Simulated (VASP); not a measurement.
A run of VASP 6.6.1 is set up as follows.

The input INCAR:

```
SYSTEM = Cs2S3
  PREC = Accurate
  ENCUT = 520
  EDIFF = 1E-7
  ISMEAR = 0
  SIGMA = 0.1
  LREAL = .False.
  LASPH = .True.
  NELM = 120
  ALGO = Normal
  ISIF = 3
  LWAVE = .False.
  LCHARG = .False.
  GGA = PE
  IBRION = 2
  NSW = 60
  EDIFFG = -0.005
  POTIM = 0.3
  KPAR = 4
```

The input KPOINTS:

```
Automatic mesh
0
Gamma
  4 4 4
  0 0 0
```

POSCAR

```
Cs2S3                                   
1.0
    3.9133746553     -5.5510820761      0.0000000000
    3.9133746553      5.5510820761      0.0000000000
    0.0000000000      0.0000000000      8.5011614667
  Cs              S             
     4     6
Direct
     0.1041512498618394    0.8958487501381607    0.0270202991468503
     0.8958487501381607    0.1041512498618394    0.5270202991468504
     0.5740646117894993    0.4259353882105009    0.3067467292020668
     0.4259353882105009    0.5740646117894993    0.8067467292020670
     0.7968917932108912    0.2031082067891090    0.0132420207351132
     0.2031082067891090    0.7968917932108912    0.5132420207351133
     0.0550592334597376    0.3796859051419746    0.1467454754579827
     0.9449407665402623    0.6203140948580256    0.6467454754579827
     0.6203140948580255    0.9449407665402623    0.1467454754579827
     0.3796859051419746    0.0550592334597376    0.6467454754579827
```

Potentials or basis: VASP PAW PBE potentials, release 64 (Cs_sv, S).

The run is started by

```sh
$ cat potpaw_PBE.64/Cs_sv/POTCAR potpaw_PBE.64/S/POTCAR > POTCAR
$ mpirun -np 4 vasp_std > vasp.out
```

(1) Predict the band gap on the k mesh.

(2) Predict the relaxed volume.

(3) Predict the space group after relaxing (to 0.05 Å).

## Answers

(1) 1.40 eV, indirect (least direct gap 1.45 eV).

(2) 36.87 Å³/atom.

(3) Cmc2_1 (No. 36).

Caveat: spin-orbit coupling is left out, which moves the levels of the heavy elements.

Run time: the PBE cell relaxation behind this (10 atoms in its input) took 19 min of wall time on 4 MPI ranks of AMD EPYC 9R45 (Zen 5). The host was shared, so the time is rough.
